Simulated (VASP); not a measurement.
# Cu3Pd (P4/mmm) in VASP: further runs, part 3 of 3

VASP 6.6.1. The steps go on from the part before.

**5. Electric field gradients, PBEsol (12.38 Å³/atom)**

This run uses another cell than the first one, of 12.38 Å³/atom.

The input, INCAR:

```
PREC = Accurate ; ENCUT = 520
EDIFF = 1E-8 ; ISMEAR = -1
SIGMA = 0.05 ; LREAL = False
LASPH = True ; NELM = 80
ALGO = Normal ; ISIF = 2
LWAVE = False ; LCHARG = False
GGA = PS ; LEFG = True
NBANDS = 30
```

The input, KPOINTS:

```
regular mesh
0
Gamma
  11 11 11
```

The input, POSCAR:

```
Cu3Pd
1.0
    3.6846353592      0.0000000000      0.0000000000
    0.0000000000      3.6846353592      0.0000000000
    0.0000000000      0.0000000000      3.6467624504
Cu Pd
3 1
Direct
    0.0000000000      0.5000000000      0.5000000000
    0.5000000000      0.0000000000      0.5000000000
    0.5000000000      0.5000000000      0.0000000000
    0.0000000000      0.0000000000      0.0000000000
```

Potentials or basis: VASP PAW PBE potentials, release 64 (Cu, Pd).

Command:

```bash
> cat potpaw_PBE.64/Cu/POTCAR potpaw_PBE.64/Pd/POTCAR > POTCAR
> mpirun -np 1 vasp_std > vasp.out
```

OUTCAR:

```text
PREC = Accurate
   ENCUT = 520
   EDIFF = 1E-8
   ISMEAR = -1
   LREAL = False
   LASPH = True
   NELM = 80
   ISIF = 2
   GGA = PS

 ion  position               nearest neighbor table
   1  0.000  0.500  0.500-   3 2.59   4 2.59   3 2.59   4 2.59   4 2.59   4 2.59   3 2.59   3 2.59
                             2 2.61   2 2.61   2 2.61   2 2.61
   2  0.500  0.000  0.500-   3 2.59   4 2.59   3 2.59   4 2.59   3 2.59   3 2.59   4 2.59   4 2.59
                             1 2.61   1 2.61   1 2.61   1 2.61
   3  0.500  0.500  0.000-   1 2.59   2 2.59   1 2.59   2 2.59   2 2.59   2 2.59   1 2.59   1 2.59
                             4 2.61   4 2.61   4 2.61   4 2.61
   4  0.000  0.000  0.000-   1 2.59   2 2.59   1 2.59   2 2.59   1 2.59   1 2.59   2 2.59   2 2.59
                             3 2.61   3 2.61   3 2.61   3 2.61

  LATTYP: Found a simple tetragonal cell.
 ALAT       =     3.6846353592
 C/A-ratio  =     0.9897213957

  Lattice vectors:

 A1 = (   3.6846353592,   0.0000000000,   0.0000000000)
 A2 = (   0.0000000000,   3.6846353592,   0.0000000000)
 A3 = (   0.0000000000,   0.0000000000,   3.6467624504)

Analysis of symmetry for initial positions (statically):
=====================================================================
 Subroutine PRICEL returns:
 Original cell was already a primitive cell.

 Routine SETGRP: Setting up the symmetry group for a
 simple tetragonal supercell.

 Subroutine GETGRP returns: Found 16 space group operations
 (whereof 16 operations were pure point group operations)
 out of a pool of 16 trial point group operations.

The static configuration has the point symmetry D_4h.

Analysis of symmetry for dynamics (positions and initial velocities):
=====================================================================
 Subroutine PRICEL returns:
 Original cell was already a primitive cell.

 Routine SETGRP: Setting up the symmetry group for a
 simple tetragonal supercell.

 Subroutine GETGRP returns: Found 16 space group operations
 (whereof 16 operations were pure point group operations)
 out of a pool of 16 trial point group operations.

The dynamic configuration has the point symmetry D_4h.

 Subroutine INISYM returns: Found 16 space group operations
 (whereof 16 operations are pure point group operations),
 and found     1 'primitive' translations

----------------------------------------------------------------------------------------

                                     Primitive cell

  volume of cell :      49.5104

  direct lattice vectors                    reciprocal lattice vectors
     3.684635359  0.000000000  0.000000000     0.271397276  0.000000000  0.000000000
     0.000000000  3.684635359  0.000000000     0.000000000  0.271397276  0.000000000
     0.000000000  0.000000000  3.646762450     0.000000000  0.000000000  0.274215832

  length of vectors
     3.684635359  3.684635359  3.646762450     0.271397276  0.271397276  0.274215832

  position of ions in fractional coordinates (direct lattice)
     0.000000000  0.500000000  0.500000000
     0.500000000  0.000000000  0.500000000
     0.500000000  0.500000000  0.000000000
     0.000000000  0.000000000  0.000000000

  ion indices of the primitive-cell ions
   primitive index   ion index
                 1           1
[... 94 lines left out ...]
     AMIX     =   0.40;   BMIX     =  1.00
     AMIX_MAG =   1.60;   BMIX_MAG =  1.00
  volume/ion in A,a.u.               =      12.38        83.53
  Fermi-wavevector in a.u.,A,eV,Ry     =   1.561944  2.951646 33.193716  2.439669
  Thomas-Fermi vector in A             =   2.664935
   LORBIT       =      0    0 simple, 1 ext, 2 COOP (PROOUT), +10 PAW based schemes
   GGA     = PS    functional components
   LHFCALC =     F    Hartree Fock is set to
   AEXX    =    0.0000 exact exchange contribution
   IVDW    =     0    specifies the selected vdW correction
   LEPSILON=     F    determine dielectric tensor
   LRPA    =     F    only Hartree local field effects (RPA)
 non-spin polarized calculation
  energy-cutoff  :      520.00
  volume of cell :       49.51
 maximum number of plane-waves:      1357
 NGX is ok and might be reduce to    28
   NGX = 13   NGY = 13   NGZ = 13

 number of electron      43.0000083 magnetization

 Free energy of the ion-electron system (eV)
  ---------------------------------------------------
  ext. energy  EPLUGINS =         0.00000000
  ---------------------------------------------------
  free energy    TOTEN  =       -19.27887173 eV

  energy without entropy =      -19.26611508  energy(sigma->0) =      -19.27249340

 E-fermi :   8.0776     XC(G=0): -13.1119

 val. band max:        8.0643802394   @ k =   0.2727   0.0909   0.0909
 cond. band min:       8.1102127771   @ k =   0.4545   0.3636   0.3636
 fundamental gap:      0.0458325377
 Fermi energy:         8.0775596533

 k-point     1 :       0.0000    0.0000    0.0000
  band No.  band energies     occupation
      1      -0.6504      2.00000
      2       2.8674      2.00000
      3       2.8725      2.00000
      4       3.6196      2.00000
      5       3.6249      2.00000
      6       3.6249      2.00000
[... 781 lines left out ...]
     29      19.6083      0.00000
     30      19.9794      0.00000

 [... further k-points ...]

------------------------ aborting loop because EDIFF is reached ----------------------------------------

  FORCE on cell =-STRESS in cart. coord.  units (eV):
  Direction    XX          YY          ZZ          XY          YZ          ZX
  --------------------------------------------------------------------------------------
  -------------------------------------------------------------------------------------
  Total       -0.6740232     -0.6740232     -0.4848737      0.0000000      0.0000000      0.0000000
  in kB      -21.8116716    -21.8116716    -15.6907131      0.0000000      0.0000000      0.0000000
  external PRESSURE =     -19.7713521 kB  Pullay stress =       0.0000000 kB

 VOLUME and BASIS-vectors are now :
 -----------------------------------------------------------------------------
  energy-cutoff  :      520.00
  volume of cell :       49.51
      direct lattice vectors                 reciprocal lattice vectors
     3.684635359  0.000000000  0.000000000     0.271397276  0.000000000  0.000000000
     0.000000000  3.684635359  0.000000000     0.000000000  0.271397276  0.000000000
     0.000000000  0.000000000  3.646762450     0.000000000  0.000000000  0.274215832

 POSITION                                       TOTAL-FORCE (eV/Angst)
 -----------------------------------------------------------------------------------
      0.00000      1.84232      1.82338         0.000000      0.000000      0.000000
      1.84232      0.00000      1.82338         0.000000      0.000000      0.000000
      1.84232      1.84232      0.00000         0.000000      0.000000      0.000000
      0.00000      0.00000      0.00000         0.000000      0.000000      0.000000
 -----------------------------------------------------------------------------------
    total drift:                                0.000000      0.000000      0.000000

  FREE ENERGIE OF THE ION-ELECTRON SYSTEM (eV)
  ---------------------------------------------------
  free  energy   TOTEN  =       -19.2788717290 eV

  energy  without entropy=      -19.2661150800  energy(sigma->0) =      -19.27249340

 Electric field gradients (V/A^2)
---------------------------------------------------------------------
 ion       V_xx      V_yy      V_zz      V_xy      V_xz      V_yz
---------------------------------------------------------------------
   1      27.349   -13.862   -13.487    -0.000    -0.000    -0.000
   2     -13.862    27.349   -13.487     0.000    -0.000    -0.000
   3     -13.205   -13.205    26.410     0.000     0.000    -0.000
   4       0.309     0.309    -0.617    -0.000    -0.000    -0.000
---------------------------------------------------------------------

 Electric field gradients after diagonalization (V/A^2)
 (convention: |V_zz| > |V_xx| > |V_yy|)
----------------------------------------------------------------------
 ion       V_xx      V_yy      V_zz     asymmetry (V_yy - V_xx)/ V_zz
----------------------------------------------------------------------
   1     -13.862   -13.487    27.349       0.014
   2     -13.862   -13.487    27.349       0.014
   3     -13.205   -13.205    26.410       0.000
   4       0.309     0.309    -0.617       0.000
----------------------------------------------------------------------

           NMR quadrupolar parameters

 Cq : quadrupolar parameter    Cq=e*Q*V_zz/h
 eta: asymmetry parameters     (V_yy - V_xx)/ V_zz
 Q  : nuclear electric quadrupole moment in mb (millibarn)
----------------------------------------------------------------------
 ion       Cq(MHz)       eta       Q (mb)
----------------------------------------------------------------------
   1       0.066       0.014       1.000
   2       0.066       0.014       1.000
   3       0.064       0.000       1.000
   4      -0.001       0.000       1.000
----------------------------------------------------------------------
```

OSZICAR:

```text
N       E                     dE             d eps       ncg     rms          rms(c)
DAV:   1     0.339052949273E+03    0.33905E+03   -0.18843E+04  8032   0.228E+03
DAV:   2     0.695349007503E+01   -0.33210E+03   -0.31429E+03  7596   0.396E+02
DAV:   3    -0.223471331973E+02   -0.29301E+02   -0.27785E+02  8460   0.152E+02
DAV:   4    -0.231321389937E+02   -0.78501E+00   -0.78333E+00 10754   0.298E+01
[... 10 lines left out ...]
DAV:  15    -0.192788721198E+02    0.12942E-06   -0.30781E-06 11828   0.213E-02    0.310E-03
DAV:  16    -0.192788717915E+02    0.32830E-06   -0.71449E-07 11020   0.136E-02    0.496E-04
DAV:  17    -0.192788717602E+02    0.31315E-07   -0.17724E-08  5914   0.336E-03    0.218E-04
DAV:  18    -0.192788717337E+02    0.26421E-07   -0.52415E-09  4914   0.663E-04    0.113E-04
DAV:  19    -0.192788717290E+02    0.47394E-08   -0.15033E-09  4746   0.451E-04
   1 F= -.19278872E+02 E0= -.19272493E+02  d E =-.127566E-01
```

stdout:

```text
POSCAR found type information on POSCAR CuPd
 POSCAR found :  2 types and       4 ions
 scaLAPACK will be used
 -----------------------------------------------------------------------------
|                                                                             |
|                                                                             |
|     You enforced a specific xc type in the INCAR file but a different       |
|     I HOPE YOU KNOW WHAT YOU ARE DOING!                                     |
|                                                                             |
 -----------------------------------------------------------------------------

 LDA part: xc-table for (Slater+PW92), standard interpolation
 POSCAR, INCAR and KPOINTS ok, starting setup
 FFT: planning ... GRIDC
 FFT: planning ... GRID_SOFT
 FFT: planning ... GRID
 WAVECAR not read
 entering main loop
ion   1

ion   2

ion   3

ion   4
```

Run time: 2.2 min. Hardware: 1 thread of Intel Xeon Platinum 8488C (Sapphire Rapids), shared host; peak memory 0.28 GiB.

Results:

| Property | Result |
| --- | --- |
| Free energy | -19.2789 eV |
| Pressure | -2.0 GPa |
| Band gap on the k mesh | zero (an odd number of electrons rules out a gap without spin polarisation) |
| Largest electric field gradient by atom | Cu +27.3, +26.4 (each value once); Pd -0.6 V/Å² |

Stress tensor (GPa, compression positive):
```
-2.18  0.00  0.00
 0.00 -2.18  0.00
 0.00  0.00 -1.57
```

Electric field gradients, principal values (V/Å²):
| atom | least | middle | greatest (by size) |
| --- | --- | --- | --- |
| 1 Cu | -13.487 | -13.862 | 27.349 |
| 2 Cu | -13.487 | -13.862 | 27.349 |
| 3 Cu | -13.205 | -13.205 | 26.410 |
| 4 Pd | 0.309 | 0.309 | -0.617 |

Caveat: without QUAD_EFG the Cq values of the log hold for a quadrupole moment of 1 mb, not for the nuclei; the PAW data sets were made with another functional, which shifts forces and pressure a little.

**6. Overview**

```csv
cell,gap on the mesh (eV),pressure (GPa)
"a = 3.647, b = 3.647, c = 3.610 Å, 4 atoms",none,3.5
"a = 3.697, b = 3.697, c = 3.622 Å, 4 atoms",none,-2.0
"a = 3.685, b = 3.685, c = 3.647 Å, 4 atoms",none,-2.0
```

Alike in all rows: task electric field gradients; level PBEsol; potentials or basis VASP PAW PBE potentials, release 64 (Cu, Pd); no spin polarisation; k mesh 11 × 11 × 11; cutoff (eV) 520; smearing fermi-dirac 0.05 eV.

Caveats: the PAW data sets were made with another functional, which shifts forces and pressure a little; the cell stands under pressure (at least some runs).

Absolute energies hang on the potentials; compare differences alone.

The gap in the log of VASP goes by the Fermi energy; the results here count the filled bands.